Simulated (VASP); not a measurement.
# Si (P6/mmm) in VASP: further runs

The runs below take Si through relaxation of cell and atoms, with PBE.

All numbers are computed with VASP 6.6.1; they aren't measurements. Logs are shortened: lines on timing, memory, paths and dates and some standing lists are left out, and cuts for length are marked.

### Step 1. The cell of the first run

Symmetry: P6/mmm, No. 191, hexagonal system. The conventional cell has a = 2.527 Å, b = 2.527 Å, c = 2.373 Å, α = 90.00°, β = 90.00°, γ = 120.00°. Within 3.1 Å of Si (site symmetry 6/mmm) lie 8 Si at 2.37 to 2.53 Å.

This isn't the form of Si at room conditions, which is diamond.

### Step 2. Relaxation of cell and atoms, PBE

Contents of INCAR:

```
SYSTEM = Si
PREC     = Accurate       ! precision mode
ENCUT    = 500            ! plane-wave cutoff, eV
EDIFF    = 1E-7           ! SCF threshold, eV
ISMEAR   = -1             ! smearing method
SIGMA    = 0.1            ! smearing width, eV
LREAL    = .FALSE.        ! projectors in reciprocal space
LASPH    = .TRUE.         ! aspherical terms in the spheres
NELM     = 120            ! most SCF steps
ALGO     = Normal         ! electronic algorithm
ISIF     = 3              ! what is computed and relaxed
LWAVE    = .FALSE.        ! write WAVECAR
LCHARG   = .FALSE.        ! write CHGCAR
GGA      = PE             ! functional
IBRION   = 2              ! ionic algorithm
NSW      = 80             ! ionic steps
EDIFFG   = -0.03          ! ionic threshold
GGA_COMPAT= .FALSE.      
NELMIN   = 4
```

Contents of KPOINTS:

```
Automatic mesh
0
G
  12 12 11
  0 0 0
```

Contents of POSCAR:

```
Si
1.0
    2.5270000000      0.0000000000      0.0000000000
   -1.2635000000      2.1884461954      0.0000000000
    0.0000000000      0.0000000000      2.3730000000
Si
1
Direct
    0.0000000000      0.0000000000      0.0000000000
```

Potentials or basis: VASP PAW PBE potentials, release 64 (Si).

Started as:

```sh
$ cat potpaw_PBE.64/Si/POTCAR > POTCAR
$ mpirun -np 1 vasp_std > vasp.out
```

OUTCAR:

```text
SYSTEM = Si
   PREC = Accurate
   ENCUT = 500
   EDIFF = 1E-7
   ISMEAR = -1
   LREAL = .FALSE.
   LASPH = .TRUE.
   NELM = 120
   ISIF = 3
   GGA = PE
   IBRION = 2
   NSW = 80
   EDIFFG = -0.03
   NELMIN = 4

 ion  position               nearest neighbor table
   1  0.000  0.000  0.000-

  LATTYP: Found a hexagonal cell.
 ALAT       =     2.5270000000
 C/A-ratio  =     0.9390581717

  Lattice vectors:

 A1 = (   2.5270000000,   0.0000000000,   0.0000000000)
 A2 = (  -1.2635000000,   2.1884461954,   0.0000000000)
 A3 = (   0.0000000000,   0.0000000000,   2.3730000000)

Analysis of symmetry for initial positions (statically):
=====================================================================
 Subroutine PRICEL returns:
 Original cell was already a primitive cell.

 Routine SETGRP: Setting up the symmetry group for a
 hexagonal supercell.

 Subroutine GETGRP returns: Found 24 space group operations
 (whereof 24 operations were pure point group operations)
 out of a pool of 24 trial point group operations.

The static configuration has the point symmetry D_6h.

Analysis of symmetry for dynamics (positions and initial velocities):
=====================================================================
 Subroutine PRICEL returns:
 Original cell was already a primitive cell.

 Routine SETGRP: Setting up the symmetry group for a
 hexagonal supercell.

 Subroutine GETGRP returns: Found 24 space group operations
 (whereof 24 operations were pure point group operations)
 out of a pool of 24 trial point group operations.

The dynamic configuration has the point symmetry D_6h.

 Subroutine INISYM returns: Found 24 space group operations
 (whereof 24 operations are pure point group operations),
 and found     1 'primitive' translations

----------------------------------------------------------------------------------------

                                     Primitive cell

  volume of cell :      13.1232

  direct lattice vectors                    reciprocal lattice vectors
     2.527000000  0.000000000  0.000000000     0.395726157  0.228472604  0.000000000
    -1.263500000  2.188446195  0.000000000     0.000000000  0.456945207  0.000000000
     0.000000000  0.000000000  2.373000000     0.000000000  0.000000000  0.421407501

  length of vectors
     2.527000000  2.527000000  2.373000000     0.456945207  0.456945207  0.421407501

  position of ions in fractional coordinates (direct lattice)
     0.000000000  0.000000000  0.000000000

  ion indices of the primitive-cell ions
   primitive index   ion index
                 1           1

----------------------------------------------------------------------------------------

 KPOINTS: Automatic mesh

Automatic generation of k-mesh.
 Grid dimensions read from file:
 generate k-points for:   12   12   11

 Generating k-lattice:

  Cartesian coordinates                     Fractional coordinates (reciprocal lattice)
     0.032977180  0.019039384  0.000000000     0.083333333  0.000000000  0.000000000
     0.000000000  0.038078767  0.000000000     0.000000000  0.083333333  0.000000000
     0.000000000  0.000000000  0.038309773     0.000000000  0.000000000  0.090909091

  Length of vectors
     0.038078767  0.038078767  0.038309773

  Shift w.r.t. Gamma in fractional coordinates (k-lattice)
     0.000000000  0.000000000  0.000000000

 Subroutine IBZKPT returns following result:
 ===========================================

 Found    114 irreducible k-points:

 Following reciprocal coordinates:
            Coordinates               Weight
  0.000000  0.000000  0.000000      1.000000
  0.083333  0.000000  0.000000      6.000000
  0.166667 -0.000000  0.000000      6.000000
  0.250000 -0.000000  0.000000      6.000000
  0.333333  0.000000  0.000000      6.000000
  0.416667  0.000000  0.000000      6.000000
[... 16 lines left out ...]
  0.250000 -0.000000  0.090909     12.000000
  0.333333  0.000000  0.090909     12.000000
 [... further k-points ...]
   k-points           NKPTS =    114   k-points in BZ     NKDIM =    114   number of bands    NBANDS=      6
   number of dos      NEDOS =    301   number of ions     NIONS =      1
   total plane-waves  NPLWV =   5832
   dimension x,y,z NGX =    18 NGY =   18 NGZ =   18
   dimension x,y,z NGXF=    36 NGYF=   36 NGZF=   36
   ions per type =               1
   NGX,Y,Z   is equivalent  to a cutoff of  11.84, 11.84, 12.61 a.u.
   NGXF,Y,Z  is equivalent  to a cutoff of  23.68, 23.68, 25.22 a.u.
 SYSTEM =  Si
   PREC   = accura    normal or accurate (medium, high low for compatibility)
   ISTART =      0    job   : 0-new  1-cont  2-samecut
   ICHARG =      2    charge: 1-file 2-atom 10-const
   ISPIN  =      1    spin polarized calculation?
   LNONCOLLINEAR =      F non collinear calculations
   LSORBIT =      F    spin-orbit coupling
   LASPH  =      T    aspherical Exc in radial PAW
   ENCUT  =  500.0 eV  36.75 Ry    6.06 a.u.   4.61  4.61  4.33*2*pi/ulx,y,z
   NELM   =    120;   NELMIN=  4; NELMDL= -5     # of ELM steps
   EDIFF  = 0.1E-06   stopping-criterion for ELM
   LREAL  =      F    real-space projection
   EDIFFG = -.3E-01   stopping-criterion for IOM
   NSW    =     80    number of steps for IOM
   IBRION =      2    ionic relax: 0-MD 1-quasi-New 2-CG
   NFREE  =      1    steps in history (QN), initial steepest desc. (CG)
   ISIF   =      3    stress and relaxation
   ISYM   =      2    0-nonsym 1-usesym 2-fastsym
   POTIM  = 0.5000    time-step for ionic-motion
   TEBEG  =    0.0;   TEEND  =   0.0 temperature during run
   PSTRESS=    0.0 pullay stress
   NELECT =       4.0000    total number of electrons
   NUPDOWN=      -1.0000    fix difference up-down
   EMIN   =  10.00;   EMAX   =-10.00  energy-range for DOS
   EFERMI =   0.00;   METHOD = LEGACY
   ISMEAR =    -1;   SIGMA  =   0.10  broadening in eV -4-tet -1-fermi 0-gaus
   EFERMI_NEDOS =   21; number of points for ismear=-14 and -15
   IALGO  =     38    algorithm
   IMIX   =      4    mixing-type and parameters
     AMIX     =   0.40;   BMIX     =  1.00
     AMIX_MAG =   1.60;   BMIX_MAG =  1.00
  volume/ion in A,a.u.               =      13.12        88.56
  Fermi-wavevector in a.u.,A,eV,Ry     =   1.101747  2.082000 16.515384  1.213846
  Thomas-Fermi vector in A             =   2.238179
   LORBIT       =      0    0 simple, 1 ext, 2 COOP (PROOUT), +10 PAW based schemes
   GGA     = PE    functional components
   LHFCALC =     F    Hartree Fock is set to
   AEXX    =    0.0000 exact exchange contribution
   IVDW    =     0    specifies the selected vdW correction
   LEPSILON=     F    determine dielectric tensor
   LRPA    =     F    only Hartree local field effects (RPA)
 conjugate gradient relaxation of ions
 non-spin polarized calculation
  energy-cutoff  :      500.00
  volume of cell :       13.12
 maximum number of plane-waves:       345
   NGX =  9   NGY =  9   NGZ =  9

--------------------------------------- Ionic step        1  -------------------------------------------

 number of electron       3.9999999 magnetization

 Free energy of the ion-electron system (eV)
  ---------------------------------------------------
  ext. energy  EPLUGINS =         0.00000000
  ---------------------------------------------------
  free energy    TOTEN  =        -5.01770442 eV

  energy without entropy =       -5.00705302  energy(sigma->0) =       -5.01237872

 E-fermi :  11.1901     XC(G=0): -11.5252

 val. band max:       11.1533452679   @ k =   0.4167   0.1667   0.0000
 cond. band min:      11.2191533686   @ k =   0.3333   0.2500   0.4545
 fundamental gap:      0.0658081007
 Fermi energy:        11.1900515048

 k-point     1 :       0.0000    0.0000    0.0000
  band No.  band energies     occupation
      1      -3.9698      2.00000
      2      18.8039      0.00000
      3      20.1044      0.00000
      4      22.8028      0.00000
      5      22.8028      0.00000
      6      23.9080      0.00000

 k-point     2 :       0.0833    0.0000    0.0000
  band No.  band energies     occupation
      1      -3.7595      2.00000
      2      18.1479      0.00000
      3      20.2795      0.00000
      4      20.9623      0.00000
      5      21.3078      0.00000
      6      24.3669      0.00000
[... 190 lines left out ...]
 k-point    24 :       0.3333    0.0000    0.0909
  band No.  band energies     occupation
      1      -0.4294      2.00000
      2       9.1741      2.00000
      3      17.7191      0.00000
      4      17.7713      0.00000
      5      21.4596      0.00000
      6      28.7791      0.00000

 [... further k-points ...]
[... 5 lines left out ...]
  --------------------------------------------------------------------------------------
  -------------------------------------------------------------------------------------
  Total        1.4785740      1.4785740      2.0799130      0.0000000     -0.0000000      0.0000000
  in kB      180.5156261    180.5156261    253.9316909      0.0000000     -0.0000000      0.0000000
  external PRESSURE =     204.9876477 kB  Pullay stress =       0.0000000 kB
[... 160 lines left out ...]
  energy  without entropy=       -5.1168495784  energy(sigma->0) =       -5.12254301

--------------------------------------- Ionic step        6  -------------------------------------------

 number of electron       4.0000000 magnetization

 Free energy of the ion-electron system (eV)
  ---------------------------------------------------
  ext. energy  EPLUGINS =         0.00000000
  ---------------------------------------------------
  free energy    TOTEN  =        -5.12824581 eV

  energy without entropy =       -5.11695675  energy(sigma->0) =       -5.12260128

 E-fermi :   9.3705     XC(G=0): -10.9707

 val. band max:        9.2789328740   @ k =   0.3333   0.2500   0.4545
 cond. band min:       9.4732905237   @ k =   0.4167   0.1667   0.0000
 fundamental gap:      0.1943576497
 Fermi energy:         9.3704639546

 k-point     1 :       0.0000    0.0000    0.0000
  band No.  band energies     occupation
      1      -4.5462      2.00000
      2      16.7848      0.00000
      3      16.9736      0.00000
      4      19.6585      0.00000
      5      19.6585      0.00000
      6      21.6555      0.00000

 k-point     2 :       0.0833    0.0000    0.0000
  band No.  band energies     occupation
      1      -4.3533      2.00000
      2      16.0315      0.00000
      3      17.1359      0.00000
      4      18.5562      0.00000
      5      18.5677      0.00000
      6      21.6441      0.00000
[... 190 lines left out ...]
 k-point    24 :       0.3333    0.0000    0.0909
  band No.  band energies     occupation
      1      -1.3016      2.00000
      2       7.5939      2.00000
      3      15.3521      0.00000
      4      15.6733      0.00000
      5      18.5982      0.00000
      6      25.1695      0.00000

 [... further k-points ...]
[... 5 lines left out ...]
  --------------------------------------------------------------------------------------
  -------------------------------------------------------------------------------------
  Total        0.0164697      0.0164697      0.0246894      0.0000000      0.0000000      0.0000000
  in kB        1.7561946      1.7561946      2.6326770      0.0000000      0.0000000      0.0000000
  external PRESSURE =       2.0483554 kB  Pullay stress =       0.0000000 kB
[... 16 lines left out ...]
  FREE ENERGIE OF THE ION-ELECTRON SYSTEM (eV)
  ---------------------------------------------------
  free  energy   TOTEN  =        -5.1282458089 eV

  energy  without entropy=       -5.1169567493  energy(sigma->0) =       -5.12260128

 reached required accuracy - stopping structural energy minimisation
```

Wall time 34 s (1 thread of Intel Xeon 8259CL, shared host); peak memory 0.12 GiB.

What came out:

```yaml
Free_energy: -5.1282 eV
Relaxed_volume: 15.03 Å³/atom
Relaxed_cell: a = 2.634 Å, b = 2.634 Å, c = 2.500 Å, α = 90.00°, β = 90.00°, γ = 120.00°
Space_group_after_relaxing_to_0.1_Å: P6/mmm (No. 191)
Energy_gained_by_relaxing: 110.5 meV/atom
Ionic_steps: 6
Pressure_after_relaxing: 0.2 GPa
Band_gap_on_the_k_mesh: zero (bands 2 and 3 overlap by 11.85 eV)
```

The path:
```csv
step,energy change (eV),largest force (eV/Å),pressure (GPa),volume (Å³)
1,0.0000,0.0000,20.50,13.12
2,-0.0654,0.0000,-8.10,16.57
3,-0.1103,0.0000,0.04,15.04
4,-0.1103,0.0000,0.33,15.00
5,-0.1105,0.0000,0.18,15.03
6,-0.1105,0.0000,0.20,15.03
```

Final structure:
```
Si
1.0
     2.63435    0.00000    0.00000
    -1.31717    2.28141    0.00000
     0.00000    0.00000    2.50003
Si
1
Cartesian
  0.0000 0.0000 2.5000
```

PBE usually gives volumes a little too large and moduli too small. Zero-point motion and thermal expansion aren't in these numbers.

### Step 3. Relaxation of cell and atoms, PBE, target pressure 10 GPa, at which the enthalpy is minimised

Contents of INCAR:

```
SYSTEM = Si
ALGO = Normal
EDIFF = 1E-7
EDIFFG = -0.03
ENCUT = 500
GGA = PE
GGA_COMPAT = .False.
IBRION = 2
ISIF = 3
ISMEAR = -1
LASPH = .True.
LCHARG = .False.
LREAL = .False.
LWAVE = .False.
NELM = 120
NELMIN = 4
NSW = 80
PREC = Accurate
PSTRESS = 100.0
SIGMA = 0.1
```

Contents of KPOINTS:

```
k-points
0
Gamma
  12 12 11
  0 0 0
```

POSCAR is that of step 2.

Potentials or basis: VASP PAW PBE potentials, release 64 (Si).

Started as:

```sh
$ cat potpaw_PBE.64/Si/POTCAR > POTCAR
$ mpirun -np 1 vasp_std > vasp.out
```

Run time: 22 s. Hardware: 1 thread of Intel Xeon 8259CL, shared host; peak memory 0.12 GiB.

It converged, with:

```yaml
Free_energy: -5.0963 eV
Relaxed_volume: 13.94 Å³/atom
Relaxed_cell: a = 2.566 Å, b = 2.566 Å, c = 2.444 Å, α = 90.00°, β = 90.00°, γ = 120.00°
Space_group_after_relaxing_to_0.1_Å: P6/mmm (No. 191)
Energy_change_on_relaxing_the_run_minimises_the_enthalpy: -78.6 meV/atom
Ionic_steps: 3
Pressure_after_relaxing: 9.9 GPa
Band_gap_on_the_k_mesh: zero (bands 2 and 3 overlap by 12.23 eV)
```

Stress tensor (GPa, compression positive):
```
9.86 0.00 0.00
0.00 9.86 0.00
0.00 0.00 9.93
```

Step by step:
```tsv
step	energy change (eV)	largest force (eV/Å)	pressure (GPa)	volume (Å³)
1	0.0000	0.0000	20.50	13.12
2	-0.1067	0.0000	1.65	14.82
3	-0.0786	0.0000	9.88	13.94
```

Final structure:
```cif
data_structure
_symmetry_space_group_name_H-M 'P 1'
_symmetry_Int_Tables_number 1
_cell_length_a 2.5664
_cell_length_b 2.5664
_cell_length_c 2.4438
_cell_angle_alpha 90.000
_cell_angle_beta 90.000
_cell_angle_gamma 120.000
_cell_volume 13.94
loop_
_atom_site_label
_atom_site_type_symbol
_atom_site_fract_x
_atom_site_fract_y
_atom_site_fract_z
_atom_site_occupancy
Si1 Si 0.00000 0.00000 0.00000 1
```

Levels at points of the mesh, in eV from the Fermi level:
```
           k point  band 1  band 2  band 3  band 4  band 5  band 6
(0.00, 0.00, 0.00)  -14.60    7.42    8.01   11.19   11.19   12.62
(0.50, 0.00, 0.00)   -7.67   -7.13    5.57    6.66   13.31   15.17
```

Caveat: the cell is relaxed towards a set pressure, so the run minimises the enthalpy, not the energy.

(Part 1 of 3 ends here.)
